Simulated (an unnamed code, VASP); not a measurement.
# Cross-check of LaNiC2 between VASP and the unnamed code

Aim: how closely do two programs agree when they are given the same cell, functional and k mesh? The cell is taken from a series of runs on this material, whose earlier steps may have relaxed, scaled, displaced or heated it; both programs get it as it stands.

Main program and level: unnamed code; plane waves, with VASP 6.6.1 beside it; LDA.

## 1. Set-up

The structure is orthorhombic, space group Amm2 (No. 38). Conventional cell: a = 3.929 Å, b = 4.491 Å, c = 5.973 Å, α = 90.00°, β = 90.00°, γ = 90.00°. Nearest to La lie 8 C at 2.75 to 2.78 Å and 6 Ni at 3.04 to 3.06 Å. Nearest to Ni lie 4 C at 1.93 to 1.97 Å and 6 La at 3.04 to 3.06 Å. Nearest to C lie 1 C at 1.36 Å and 2 Ni at 1.93 to 1.97 Å and 4 La at 2.75 to 2.78 Å. Farther neighbours are not listed.

## 2. The unnamed code: relaxation of cell and atoms, LDA

The unnamed code runs on its PAW soft_1 files.

The relaxed volume is the usual yardstick between codes: in a stiff, nearly cubic crystal its relative difference is about their pressure difference at one cell divided by the bulk modulus.

input.yaml reads:

```yaml
crystal:
  lattice:
    - [3.9293898953, 0.0, 0.0]
    - [0.0, 2.2454028543, 2.9865486506]
    - [0.0, -2.2454028543, 2.9865486506]
  atoms:
    - { symbol: La, position: [0.0, 0.0009076454, 0.0009076454] }
    - { symbol: Ni, position: [0.5, 0.6116818427, 0.6116818427] }
    - { symbol: C, position: [0.5, 0.4521945415, 0.1502149704] }
    - { symbol: C, position: [0.5, 0.1502149704, 0.4521945415] }
kpoints:
  mp_grid: { grid: [14, 14, 14] }
hamiltonian:
  xc: lda
  pseudopotentials: { kind: paw, paw: { folder: soft_1 }, xc_functional: pbe }
scf:
  occupations: { method: fermi_dirac, width: 0.15 }
output:
  forces: true
  stress: true
  eigenvalues: true
relax:
  adjacent_minimum: "off"
  f_tol: 0.001
  max_steps: 60
  cell: { stress_tol: 0.01 }
```

Run with:

```sh
> dft run input.yaml --threads 4 --pin off --max-ram 8192MiB --backend cpu --events-out ev --progress --plain --runs-dir out
```

Numbers of over 12 decimals in the logs are rounded to 6 here.

What it wrote:

```text
band count auto-derived: 24 (N_el = 37.0; filled up to band 19; 23 by the electrons, moments and atoms)
Engine: dft, x86_64-unknown-linux-gnu
Pseudopotentials: kind: paw
Pseudopotential: La, paw, valence charge 11, recommended cutoff 420 eV (normal), soft_1/La.paw
Pseudopotential: Ni, paw, valence charge 18, recommended cutoff 420 eV (normal), soft_1/Ni.paw
Pseudopotential: C, paw, valence charge 4, recommended cutoff 420 eV (normal), soft_1/C.paw
Functional definition: SPW92
  exchange = slater_x
  correlation = pw_c
Crystal: 4 atoms, lattice volume = 52.701 Å³
Basis set: ecut = 420 eV, 1011 PW (Γ)
Bands: 24, of which v1, the nominal top of the filled ones, is band 19 counted from 1 (18 counted from 0)
Symmetry: 4 space group operations
Space group: Amm2 (ITA 38), of the structure as read, at distance tolerance 3.7e-5 Å
k-points: 456 of 2744 (time reversal used)
Non-local potential: La, projectors of the file, l = 0: 3, l = 1: 2, l = 2: 2, l = 3: 3
Non-local potential: Ni, projectors of the file, l = 0: 3, l = 1: 2, l = 2: 3, l = 3: 1
Non-local potential: C, projectors of the file, l = 0: 2, l = 1: 2, l = 2: 1
PAW form: soft (Blöchl's): semilocal exchange-correlation on the pseudo side does not see the compensation charge
PAW frozen core: La, regenerated for the run's functional, and the local potential with it (the file was generated under x = pbe(κ = 0.804, μ = 0.219515), c = pbe(β = 0.066725))
PAW frozen core: Ni, regenerated for the run's functional, and the local potential with it (the file was generated under x = pbe(κ = 0.804, μ = 0.219515), c = pbe(β = 0.066725))
PAW frozen core: C, regenerated for the run's functional, and the local potential with it (the file was generated under x = pbe(κ = 0.804, μ = 0.219515), c = pbe(β = 0.066725))
PAW one-centre angular grid: La, 590 points (default); XC on 64 Gauss nodes
PAW one-centre angular grid: Ni, 590 points (default); XC on 64 Gauss nodes
PAW one-centre angular grid: C, 110 points (default); XC on 64 Gauss nodes
Initial density: superposition of atomic densities (chi_scale 0.1, normalization cell, long waves kept (reshape's long-wave potential 0.00 eV rms))
Initial wavefunctions: pseudopotential atomic-orbital guess
Functional: x = slater, c = lda
SCF iter   1: F=—  HF=-12337.824068 eV  |F-HF|=—  |Δ(HF+E_count)|=         —  Δρ=1.34e-1  dr2=6.31e0  ethr=3.10e-3  ⟨swp⟩=4.0  Hψ=42944  notcnv=0
preconditioner: auto → Kerker (q_TF=auto, 2.572 Å⁻¹)  [metal: Δε(μ)=0.002 eV  Ē_g=9.163 eV  σ=0.150 eV  W_gap=0.00  n_scr=16 (ndim 8)  ℏωp=26.6 eV  f_vac=0.000  D(μ)=1.81/eV (n_scr^D=16)]
SCF iter   2: F=—  HF=-12337.127554 eV  |F-HF|=—  |Δ(HF+E_count)|=   6.97e-1  Δρ=3.70e-2  dr2=5.86e-1  ethr=3.10e-3  ⟨swp⟩=2.1  Hψ=20771  notcnv=0
[...]
SCF iter   6: F=-12336.947047 eV  HF=-12336.947047 eV  |F-HF|=7.28e-12  |Δ(HF+E_count)|=  3.64e-12  Δρ=1.23e-8  dr2=7.55e-14  ethr=1.00e-12  ⟨swp⟩=1.0  Hψ=10944  notcnv=0
iter 7 did not close the SCF: its close was put off for the readings that it lacked (scf_convergence_deferred on its scf_iter line)
SCF iter   7: F=-12336.947047 eV  HF=-12336.947047 eV  |F-HF|=1.82e-12  |Δ(HF+E_count)|=  5.46e-12  Δρ=4.25e-9  dr2=9.47e-15  ethr=1.00e-12  ⟨swp⟩=1.0  Hψ=10944  notcnv=0
iter 8 did not close the SCF: its close was put off for the readings that it lacked (scf_convergence_deferred on its scf_iter line)
SCF iter   8: F=-12336.947047 eV  HF=-12336.947047 eV  |F-HF|=7.28e-12  |Δ(HF+E_count)|=  1.82e-12  Δρ=1.27e-9  dr2=1.04e-15  ethr=1.00e-12  ⟨swp⟩=1.0  Hψ=10944  notcnv=0
iter 9 did not close the SCF: its close was put off for the readings that it lacked (scf_convergence_deferred on its scf_iter line)
SCF iter   9: F=-12336.947047 eV  HF=-12336.947047 eV  |F-HF|=0.00e0  |Δ(HF+E_count)|=  1.82e-12  Δρ=4.41e-10  dr2=8.03e-17  ethr=1.00e-12  ⟨swp⟩=1.0  Hψ=10944  notcnv=0
SCF iter  10: F=-12336.947047 eV  HF=-12336.947047 eV  |F-HF|=0.00e0  |Δ(HF+E_count)|=  1.82e-12  Δρ=1.61e-10  dr2=9.57e-18  ethr=1.00e-12  ⟨swp⟩=2.6  Hψ=33434  notcnv=0
SCF 8 converged in 10 iterations: F = -12336.947047 eV  dr2 = 9.57e-18
relax step   8: F+E_penalty+E_count = -12336.94704694 eV  Δ(F+E_penalty+E_count) = -7.737e-7 eV  max|allowed force component| = 1.720e-4 eV/Å  Δτ_max = 0.0000 Å  P = +0.003 GPa  Ω = 52.736 Å³  stress off target by 6.00e-3 GPa  SCF on the basis re-selected at this cell (its energy is not comparable with the rows above)  (10 SCF iters)
basis re-selected at this cell: Δ(F+E_penalty+E_count) = -7.737e-7 eV, ΔP = -0.000 GPa vs the last step (what re-selecting the basis moved, of the pressure what is left beyond the Pulay correction that the steps carried, after the strain that the cell walked since its last selection, with what the two solves' SCF thresholds leave and, on support functions, any second-order correction that the steps lacked; it is no m [...]
SCF converged after 10 iterations
Free energy (F): -12336.947047 eV
Harris-Foulkes:  -12336.947047 eV  (|F-HF|=0.00e0)
Internal energy: -12336.819032 eV  (E = F + TS)
E sigma→0 (E₀):  -12336.883040 eV
Entropy (-TS):   -0.128015 eV (-32.004 meV/atom)
Fermi energy:    14.197493 eV
--- Per-component energies (eV) ---
  E_band       = -328.999654
  E_kinetic    = 704.227681
  E_local      = -4475.575739  (includes V_loc(G=0)·N_el)
  E_nonlocal   = 26.561143
  E_hartree    = 2256.703402
  E_xc         = -350.163899
  E_vxc        = -409.405313  (∫ρ·V_xc dr)
  E_paw        = -7016.828164  (= ΣΔE_a)
  E_vpaw       = -688.215164  (= ΣTr[D̂ρ^β])
  E_aug_tail   = 0.000935  (compensation charges beyond the density's cutoff)
  E_ewald      = -3482.626003
  E_core_change = 0.881612  (= ΣΔE_core)
  E_smearing   = -0.128015  (= −TS)
  E_closure    = 0.000000  (closes the sum)
  Σ components = -12336.947047   (vs F -12336.947047, Δ=0.00e0)
--- Forces (eV/Å), atoms counted from 1 ---
  atom   1  La     0.00000000     0.00000000    -0.00004634
  atom   2  Ni     0.00000000    -0.00000000     0.00008911
  atom   3  C     -0.00000000     0.00017203    -0.00002152
  atom   4  C      0.00000000    -0.00017203    -0.00002152
  max |Σ_I F_I| component: 2.63e-7 eV/Å
--- Stress (GPa, compression-positive) ---
        0.001722       0.000000      -0.000000
        0.000000       0.006004      -0.000000
       -0.000000      -0.000000       0.002074
  P = ⅓ Tr σ = 0.0033 GPa (0.033 kbar)
--- Band table (eV; the first three rows and the last of 456) ---
  k-point 0: bands = [... 15 lower, 11.8176, 12.3706, 13.1958, 14.5186, 14.7459, 15.0525, 16.3125, 16.7432, ... 1 higher]
  k-point 1: bands = [... 15 lower, 11.8185, 12.2764, 13.1112, 14.5274, 14.8599, 15.0720, 16.3265, 16.7455, ... 1 higher]
  k-point 2: bands = [... 15 lower, 11.8204, 12.0048, 12.9671, 14.5376, 15.1057, 15.1113, 16.3929, 16.7523, ... 1 higher]
  k-point 455: bands = [... 15 lower, 12.0458, 12.0833, 12.5082, 14.1067, 16.0066, 16.5106, 16.6028, 16.6324, ... 1 higher]
--- Relaxed structure (6 steps of the walk, 5 accepted, 2 SCFs on fresh bases) ---
  F+E_penalty+E_count = -12336.94704694 eV   max|allowed force component| = 1.720e-4 eV/Å   (the final SCF, on the basis selected at the relaxed cell)
  cell:  # Å, volume = 52.7362 Å³
    - [3.928892, 2.1609582373842705e-19, -3.6214699203884724e-19]
    - [-1.517659094306712e-19, 2.243178, 2.991885]
    - [-3.987366567240131e-19, -2.243178, 2.991885]
  atoms:
    - { symbol: La, position: [0, 0.000175903, 0.000175903] }
    - { symbol: Ni, position: [0.5, 0.611611, 0.611611] }
    - { symbol: C, position: [0.5, 0.452698, 0.150514] }
    - { symbol: C, position: [0.5, 0.150514, 0.452698] }
```

Elapsed: 7.1 min, on 4 threads of Intel Xeon at 2.50GHz (Skylake/Cascade Lake), shared host; peak memory 0.93 GiB.

## 3. VASP: relaxation of cell and atoms, LDA

The same cell, functional (in two slightly different forms), mesh and smearing now go to VASP, with its own data sets.

Lines of VASP's logs that name or quote its potential files are left out.

INCAR reads:

```
SYSTEM = LaNiC2
PREC = Accurate
ENCUT = 600
EDIFF = 1E-07
NELM = 200
ISMEAR = -1
SIGMA = 0.15
LREAL = .FALSE.
ALGO = Normal
GGA = PW92
NBANDS = 20
LASPH = .TRUE.
LORBIT = 11
LWAVE = .FALSE.
LCHARG = .FALSE.
ISIF = 3
IBRION = 2
NSW = 80
EDIFFG = -0.005
GGA_COMPAT = .FALSE.
NELMIN = 4
LMAXMIX = 6
KPAR = 2
```

POSCAR reads:

```
LaNiC2
1.0
    3.9293900000      0.0000000000      0.0000000000
    0.0000000000      2.2454030000      2.9865490000
    0.0000000000     -2.2454030000      2.9865490000
La Ni C
1 1 2
Direct
    0.0000000000      0.0009075692      0.0009075692
    0.5000000000      0.6116817437      0.6116817437
    0.5000000000      0.4521944903      0.1502148457
    0.5000000000      0.1502148457      0.4521944903
```

KPOINTS reads:

```
Automatic mesh
0
Gamma
14 14 14
0 0 0
```

Potentials, in the order of the species: La, Ni and C (LDA family, release 64).

Run with:

```sh
> mpirun -np 2 vasp_std
```

What it wrote:

```text
[banner, memory and clock lines left out]
running    2 mpi-ranks, on    1 nodes
 distrk:  each k-point on    1 cores,    2 groups
 distr:  one band on    1 cores,    1 groups

 POSCAR found type information on POSCAR LaNiC
 POSCAR found :  3 types and       4 ions
|                                                                             |
|               ----> ADVICE to this user running VASP <----                  |
|                                                                             |
|     You enforced a specific xc type in the INCAR file but a different       |
|     [... a line on the potential file left out ...]
|     I HOPE YOU KNOW WHAT YOU ARE DOING!                                     |
|                                                                             |

 LDA part: xc-table for (Slater(with rela. corr.)+PW92), standard interpolation
 POSCAR, INCAR and KPOINTS ok, starting setup
 FFT: planning ... GRIDC
 FFT: planning ... GRID_SOFT
 FFT: planning ... GRID
 WAVECAR not read
 entering main loop
       N       E                     dE             d eps       ncg     rms          rms(c)
DAV:   1     0.232631721545E+03    0.23263E+03   -0.12670E+04 19120   0.243E+03
DAV:   2     0.110116257818E+02   -0.22162E+03   -0.20525E+03 21376   0.331E+02
DAV:   3    -0.376090813474E+02   -0.48621E+02   -0.46657E+02 28340   0.158E+02
DAV:   4    -0.402895457016E+02   -0.26805E+01   -0.26436E+01 32632   0.424E+01
DAV:   5    -0.404461827491E+02   -0.15664E+00   -0.15576E+00 31732   0.889E+00    0.268E+01
DAV:   6    -0.550810517512E+02   -0.14635E+02   -0.41443E+02 24032   0.257E+02    0.659E+01
DAV:   7    -0.376904452009E+02    0.17391E+02   -0.64156E+01 24184   0.180E+02    0.159E+01
DAV:   8    -0.333134896997E+02    0.43770E+01   -0.23025E+01 29164   0.818E+01    0.447E+00
DAV:   9    -0.337097790333E+02   -0.39629E+00   -0.56550E+00 30476   0.169E+01    0.222E+00
DAV:  10    -0.336889621325E+02    0.20817E-01   -0.23572E-01 31608   0.491E+00    0.766E-01
DAV:  11    -0.336900618909E+02   -0.10998E-02   -0.26403E-02 31080   0.143E+00    0.379E-01
DAV:  12    -0.336903911473E+02   -0.32926E-03   -0.33131E-03 34664   0.595E-01    0.209E-01
DAV:  13    -0.336900750741E+02    0.31607E-03   -0.36214E-03 36120   0.777E-01    0.794E-02
DAV:  14    -0.336900586820E+02    0.16392E-04   -0.34380E-04 33760   0.241E-01    0.337E-02
DAV:  15    -0.336900595175E+02   -0.83552E-06   -0.21449E-05 27368   0.426E-02    0.148E-02
DAV:  16    -0.336900592446E+02    0.27289E-06   -0.84373E-06 35760   0.372E-02    0.295E-03
DAV:  17    -0.336900590957E+02    0.14891E-06   -0.11981E-06 32896   0.136E-02    0.994E-04
DAV:  18    -0.336900590995E+02   -0.37357E-08   -0.13928E-07 17936   0.293E-03
   1 F= -.33690059E+02 E0= -.33625925E+02  d E =-.336901E+02
[... from here on, the cycles between the ionic steps are left out ...]
   2 F= -.33690287E+02 E0= -.33626007E+02  d E =-.227452E-03
   3 F= -.33690289E+02 E0= -.33626023E+02  d E =-.229765E-03
   4 F= -.33690432E+02 E0= -.33626097E+02  d E =-.142771E-03
   5 F= -.33690466E+02 E0= -.33626077E+02  d E =-.177595E-03
   6 F= -.33690467E+02 E0= -.33626071E+02  d E =-.178002E-03
   7 F= -.33690498E+02 E0= -.33626089E+02  d E =-.312035E-04
   8 F= -.33690532E+02 E0= -.33626092E+02  d E =-.653374E-04
 curvature:  -0.78 expect dE=-0.852E-05 dE for cont linesearch -0.724E-08
 trial: gam= 0.05743 g(F)=  0.568E-05 g(S)=  0.527E-05 ort = 0.135E-05 (trialstep = 0.429E+00)
 search vector abs. value=  0.118E-04
 bond charge predicted
       N       E                     dE             d eps       ncg     rms          rms(c)
DAV:   1    -0.336905408422E+02   -0.86357E-05   -0.34346E-04 25380   0.195E-01    0.242E-02
DAV:   2    -0.336905625441E+02   -0.21702E-04   -0.38302E-04 30704   0.270E-01    0.494E-02
DAV:   3    -0.336905355130E+02    0.27031E-04   -0.20150E-04 28360   0.198E-01    0.509E-03
DAV:   4    -0.336905356328E+02   -0.11982E-06   -0.80991E-06 30764   0.228E-02    0.343E-03
DAV:   5    -0.336905354910E+02    0.14185E-06   -0.96835E-07 28420   0.137E-02    0.898E-04
DAV:   6    -0.336905354913E+02   -0.36698E-09   -0.14767E-07 13620   0.384E-03
   9 F= -.33690535E+02 E0= -.33626088E+02  d E =-.328715E-05
 trial-energy change:   -0.000003  1 .order   -0.000003   -0.000005   -0.000002
 step:   0.6664(harm=  0.6664)  dis= 0.00019  next Energy=   -33.690536 (dE=-0.368E-05)
 reached required accuracy - stopping structural energy minimisation
```

Hardware: 2 MPI ranks of Intel Xeon Platinum 8481C at 2.70GHz (Sapphire Rapids), shared host.

(Continued in part 2 of 2.)

[Lines on the potential files, build, host, timing and source positions are cut from VASP's logs without a mark.]

[Logs are printed without paths, hosts, clocks, repeated set-up lines and the standing remarks that a program may print on its own settings, such as how far it seeks lower states.]

[Hosts, paths, dates, database ids (printed as entryN), source tags and the programs' standing remarks are cut or masked in the printed files.]

[VASP runs that did not converge can be left out without a line of their own.]
